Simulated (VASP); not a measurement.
# P2W (Cmc2_1) in VASP: single point with r2SCAN

Aim: the single point of P2W with r2SCAN.

Everything below comes from runs of VASP 6.6.1. Logs are shortened: lines on timing, memory, paths and dates and some standing lists are left out, and cuts for length are marked.

## 1. The cell of the first run

It takes space group Cmc2_1 (No. 36, orthorhombic). Conventional cell: a = 3.032 Å, b = 10.843 Å, c = 4.750 Å, α = 90.00°, β = 90.00°, γ = 90.00°. P (site symmetry m) has 8 P at 2.08 to 3.15 Å and 6 W at 2.40 to 3.28 Å within 3.3 Å. Within 2.8 Å of P (site symmetry m) lie 1 P at 2.08 Å and 3 W at 2.39 to 2.41 Å. W (site symmetry m) has 9 P at 2.39 to 3.28 Å and 4 W at 3.03 to 3.11 Å within 3.3 Å.

## 2. Single point, r2SCAN (13.01 Å³/atom)

POSCAR reads:

```
P2W
1.0
    1.5158377409     -5.4212833281      0.0000000000
    1.5158377409      5.4212833281      0.0000000000
    0.0000000000      0.0000000000      4.7500353670
P W
4 2
Direct
    0.5727608658      0.4272391342      0.1145794728
    0.4272391342      0.5727608658      0.6145794728
    0.7063550052      0.2936449948      0.7991366480
    0.2936449948      0.7063550052      0.2991366480
    0.9074017172      0.0925982828      0.0032838791
    0.0925982828      0.9074017172      0.5032838791
```

INCAR.step1 reads:

```
ALGO     = Normal         # electronic algorithm
EDIFF    = 1E-4           # SCF threshold, eV
ENCUT    = 520            # plane-wave cutoff, eV
GGA      = PE             # functional
ISMEAR   = 0              # smearing method
LASPH    = T              # aspherical terms in the spheres
LCHARG   = F              # write CHGCAR
LREAL    = F              # projectors in reciprocal space
LWAVE    = T              # write WAVECAR
NBANDS   = 33             # bands
NELM     = 60             # most SCF steps
PREC     = Accurate       # precision mode
SIGMA    = 0.1            # smearing width, eV
```

INCAR.step2 reads:

```
ALGO     = Normal         # electronic algorithm
EDIFF    = 1E-6           # SCF threshold, eV
ENCUT    = 520            # plane-wave cutoff, eV
ISIF     = 2              # what is computed and relaxed
ISMEAR   = 0              # smearing method
ISTART   = 1            
LASPH    = T              # aspherical terms in the spheres
LCHARG   = F              # write CHGCAR
LMIXTAU  = T            
LREAL    = F              # projectors in reciprocal space
LWAVE    = F              # write WAVECAR
METAGGA  = R2SCAN         # meta-GGA
NBANDS   = 33             # bands
NELM     = 60             # most SCF steps
PREC     = Accurate       # precision mode
SIGMA    = 0.1            # smearing width, eV
```

KPOINTS reads:

```
k-points
0
Gamma
  12 12 8
```

Potentials or basis: VASP PAW PBE potentials, release 64 (P, W_sv).

Launch:

```sh
> cat potpaw_PBE.64/P/POTCAR potpaw_PBE.64/W_sv/POTCAR > POTCAR
> cp INCAR.step1 INCAR
> mpirun -np 1 vasp_std > vasp.out
> cp INCAR.step2 INCAR
> mpirun -np 1 vasp_std > vasp.out
```

OUTCAR:

```text
EDIFF = 1E-6
   ENCUT = 520
   ISIF = 2
   ISMEAR = 0
   ISTART = 1
   LASPH = T
   LREAL = F
   METAGGA = R2SCAN
   NELM = 60
   PREC = Accurate

 ion  position               nearest neighbor table
   1  0.573  0.427  0.115-   3 2.08   6 2.40   6 2.40   5 2.41   5 2.41   2 2.85   2 2.85
   2  0.427  0.573  0.615-   4 2.08   5 2.40   5 2.40   6 2.41   6 2.41   1 2.85   1 2.85
   3  0.706  0.294  0.799-   1 2.08   5 2.39   6 2.41   6 2.41
   4  0.294  0.706  0.299-   2 2.08   6 2.39   5 2.41   5 2.41
   5  0.907  0.093  0.003-   3 2.39   2 2.40   2 2.40   1 2.41   1 2.41   4 2.41   4 2.41   6 3.11
                             6 3.11
   6  0.093  0.907  0.503-   4 2.39   1 2.40   1 2.40   2 2.41   2 2.41   3 2.41   3 2.41   5 3.11
                             5 3.11

  LATTYP: Found a base centered orthorhombic cell.
 ALAT       =     3.0316754818
 B/A-ratio  =     3.5764272005
 C/A-ratio  =     1.5668020524

  Lattice vectors:

 A1 = (   1.5158377409,  -5.4212833281,   0.0000000000)
 A2 = (   1.5158377409,   5.4212833281,   0.0000000000)
 A3 = (   0.0000000000,   0.0000000000,   4.7500353670)

Analysis of symmetry for initial positions (statically):
=====================================================================
 Subroutine PRICEL returns:
 Original cell was already a primitive cell.

 Routine SETGRP: Setting up the symmetry group for a
 base centered orthorhombic supercell.

 Subroutine GETGRP returns: Found  4 space group operations
 (whereof  2 operations were pure point group operations)
 out of a pool of  8 trial point group operations.

The static configuration has the point symmetry C_1h.
 The point group associated with its full space group is C_2v.

Analysis of symmetry for dynamics (positions and initial velocities):
=====================================================================
 Subroutine PRICEL returns:
 Original cell was already a primitive cell.

 Routine SETGRP: Setting up the symmetry group for a
 base centered orthorhombic supercell.

 Subroutine GETGRP returns: Found  4 space group operations
 (whereof  2 operations were pure point group operations)
 out of a pool of  8 trial point group operations.

The dynamic configuration has the point symmetry C_1h.
 The point group associated with its full space group is C_2v.

 Subroutine INISYM returns: Found  4 space group operations
 (whereof  2 operations are pure point group operations),
 and found     1 'primitive' translations

----------------------------------------------------------------------------------------

[... 106 lines left out ...]
   ISIF   =      2    stress and relaxation
   ISYM   =      2    0-nonsym 1-usesym 2-fastsym
   POTIM  = 0.5000    time-step for ionic-motion
   TEBEG  =    0.0;   TEEND  =   0.0 temperature during run
   PSTRESS=    0.0 pullay stress
   NELECT =      48.0000    total number of electrons
   NUPDOWN=      -1.0000    fix difference up-down
   EMIN   =  10.00;   EMAX   =-10.00  energy-range for DOS
   EFERMI =   0.00;   METHOD = LEGACY
   ISMEAR =     0;   SIGMA  =   0.10  broadening in eV -4-tet -1-fermi 0-gaus
   EFERMI_NEDOS =   21; number of points for ismear=-14 and -15
   IALGO  =     38    algorithm
   IMIX   =      4    mixing-type and parameters
     AMIX     =   0.40;   BMIX     =  1.00
     AMIX_MAG =   1.60;   BMIX_MAG =  1.00
  volume/ion in A,a.u.               =      13.01        87.81
  Fermi-wavevector in a.u.,A,eV,Ry     =   1.392071  2.630633 26.366205  1.937861
  Thomas-Fermi vector in A             =   2.515849
   LORBIT       =      0    0 simple, 1 ext, 2 COOP (PROOUT), +10 PAW based schemes
   METAGGA = R2SCAN    functional components
   LHFCALC =     F    Hartree Fock is set to
   AEXX    =    0.0000 exact exchange contribution
   IVDW    =     0    specifies the selected vdW correction
   LEPSILON=     F    determine dielectric tensor
   LRPA    =     F    only Hartree local field effects (RPA)
 non-spin polarized calculation
 Gauss-broadening in eV      SIGMA  =   0.10
  energy-cutoff  :      520.00
  volume of cell :       78.07
 maximum number of plane-waves:      2127
 NGX is ok and might be reduce to    42
   NGX = 21   NGY = 21   NGZ = 17

 number of electron      47.9999997 magnetization

 Free energy of the ion-electron system (eV)
  ---------------------------------------------------
  ext. energy  EPLUGINS =         0.00000000
  ---------------------------------------------------
  free energy    TOTEN  =      -140.06353390 eV

  energy without entropy =     -140.05769108  energy(sigma->0) =     -140.06061249

 E-fermi :  12.2447     XC(G=0): -13.6972

 val. band max:       12.2322834641   @ k =   0.4167   0.1667   0.0000
 cond. band min:      12.2459311181   @ k =   0.3333  -0.0000   0.0000
 fundamental gap:      0.0136476541
 Fermi energy:        12.2447120587

 k-point     1 :       0.0000    0.0000    0.0000
  band No.  band energies     occupation
      1     -63.4725      2.00000
      2     -63.4581      2.00000
      3     -27.3183      2.00000
      4     -27.2526      2.00000
      5     -27.1809      2.00000
      6     -27.1485      2.00000
[... 853 lines left out ...]
     32      17.3863      0.00000
     33      18.8837      0.00000

 [... further k-points ...]

------------------------ aborting loop because EDIFF is reached ----------------------------------------

  FORCE on cell =-STRESS in cart. coord.  units (eV):
  Direction    XX          YY          ZZ          XY          YZ          ZX
  --------------------------------------------------------------------------------------
  -------------------------------------------------------------------------------------
  Total       15.8740462     15.5471723     15.5914977      0.0000000      0.0000000      0.0000000
  in kB      325.7741067    319.0658572    319.9755233      0.0000000      0.0000000      0.0000000
  external PRESSURE =     321.6051624 kB  Pullay stress =       0.0000000 kB

 VOLUME and BASIS-vectors are now :
 -----------------------------------------------------------------------------
  energy-cutoff  :      520.00
  volume of cell :       78.07
      direct lattice vectors                 reciprocal lattice vectors
     1.515837741 -5.421283328  0.000000000     0.329850608 -0.092229085  0.000000000
     1.515837741  5.421283328  0.000000000     0.329850608  0.092229085  0.000000000
     0.000000000  0.000000000  4.750035367     0.000000000  0.000000000  0.210524748

 POSITION                                       TOTAL-FORCE (eV/Angst)
 -----------------------------------------------------------------------------------
      1.51584     -0.78891      0.54426         0.000000     -0.074222     -0.065063
      1.51584      0.78891      2.91927         0.000000      0.074222     -0.065063
      1.51584     -2.23742      3.79593         0.000000      0.074154      0.073895
      1.51584      2.23742      1.42091         0.000000     -0.074154      0.073895
      1.51584     -4.41728      0.01560         0.000000      0.031433     -0.008832
      1.51584      4.41728      2.39062         0.000000     -0.031433     -0.008832
 -----------------------------------------------------------------------------------
    total drift:                               -0.000000     -0.000000      0.000072

  FREE ENERGIE OF THE ION-ELECTRON SYSTEM (eV)
  ---------------------------------------------------
  free  energy   TOTEN  =      -140.0635338962 eV

  energy  without entropy=     -140.0576910757  energy(sigma->0) =     -140.06061249
```

OUTCAR.step1:

```text
EDIFF = 1E-4
   ENCUT = 520
   GGA = PE
   ISMEAR = 0
[... 1107 lines left out ...]
      1.51584     -2.23742      3.79593         0.000000     -0.270973     -0.034670
      1.51584      2.23742      1.42091         0.000000      0.270973     -0.034670
      1.51584     -4.41728      0.01560         0.000000     -0.014745      0.076896
      1.51584      4.41728      2.39062         0.000000      0.014745      0.076896
 -----------------------------------------------------------------------------------
    total drift:                               -0.000000     -0.000000     -0.001132

  FREE ENERGIE OF THE ION-ELECTRON SYSTEM (eV)
  ---------------------------------------------------
  free  energy   TOTEN  =       -48.7290988078 eV

  energy  without entropy=      -48.7226376394  energy(sigma->0) =      -48.72586822
```

OSZICAR.step1:

```text
N       E                     dE             d eps       ncg     rms          rms(c)
DAV:   1     0.459277028927E+03    0.45928E+03   -0.25590E+04 14430   0.152E+03
DAV:   2    -0.235486782578E+02   -0.48283E+03   -0.46142E+03 15560   0.434E+02
DAV:   3    -0.497182658200E+02   -0.26170E+02   -0.25233E+02 17998   0.937E+01
DAV:   4    -0.502697834845E+02   -0.55152E+00   -0.54744E+00 17328   0.134E+01
DAV:   5    -0.502802373121E+02   -0.10454E-01   -0.10438E-01 17928   0.182E+00    0.440E+01
DAV:   6    -0.489496188608E+02    0.13306E+01   -0.45173E+00 17062   0.140E+01    0.182E+01
DAV:   7    -0.487728205994E+02    0.17680E+00   -0.62149E-01 16615   0.444E+00    0.769E+00
DAV:   8    -0.487292174944E+02    0.43603E-01   -0.13125E-01 17300   0.251E+00    0.740E-01
DAV:   9    -0.487293400246E+02   -0.12253E-03   -0.11914E-02 17767   0.584E-01    0.377E-01
DAV:  10    -0.487290826308E+02    0.25739E-03   -0.10581E-03 17181   0.234E-01    0.156E-01
DAV:  11    -0.487290988078E+02   -0.16177E-04   -0.14996E-04 11235   0.820E-02
   1 F= -.48729099E+02 E0= -.48725868E+02  d E =-.646117E-02
```

Run time: 43 min. Hardware: 1 thread of Intel Xeon Platinum 8375C at 2.90GHz (Ice Lake), shared host; peak memory 0.57 GiB.

What came out:

```yaml
Free_energy: -140.0635 eV
Pressure: 32.2 GPa
Largest_force: 0.105 eV/Å
Band_gap_on_the_k_mesh: zero (bands 24 and 25 overlap by 0.37 eV)
```

Forces on the atoms (eV/Å):
```
P    0.000 -0.074 -0.065
P    0.000  0.074 -0.065
P    0.000  0.074  0.074
P    0.000 -0.074  0.074
W    0.000  0.031 -0.009
W    0.000 -0.031 -0.009
```

Levels at points of the mesh, in eV from the Fermi level:
| k point | band 21 | band 22 | band 23 | band 24 | band 25 | band 26 | band 27 | band 28 |
| --- | --- | --- | --- | --- | --- | --- | --- | --- |
| (0.00, 0.00, 0.00) | -2.38 | -1.73 | -1.60 | -0.91 | 0.58 | 1.54 | 1.79 | 2.50 |
| (0.50, 0.00, 0.00) | -3.58 | -3.01 | -1.75 | 0.10 | 1.34 | 2.88 | 3.48 | 3.58 |
| (0.50, 0.50, 0.00) | -1.84 | -1.65 | -1.31 | -0.92 | -0.10 | 0.99 | 1.44 | 2.69 |
| (0.00, 0.00, 0.50) | -1.34 | -1.34 | -0.13 | -0.13 | 1.41 | 1.41 | 2.36 | 2.36 |
| (0.50, 0.00, 0.50) | -3.94 | -3.94 | -1.32 | -1.32 | 1.51 | 1.51 | 3.47 | 3.47 |
| (0.50, 0.50, 0.50) | -1.98 | -1.98 | -1.34 | -1.34 | 1.38 | 1.38 | 3.32 | 3.32 |

Caveat: the cell stands under pressure; the PAW data sets were made with another functional, which shifts forces and pressure a little; spin-orbit coupling is left out, which moves the levels of the heavy elements.
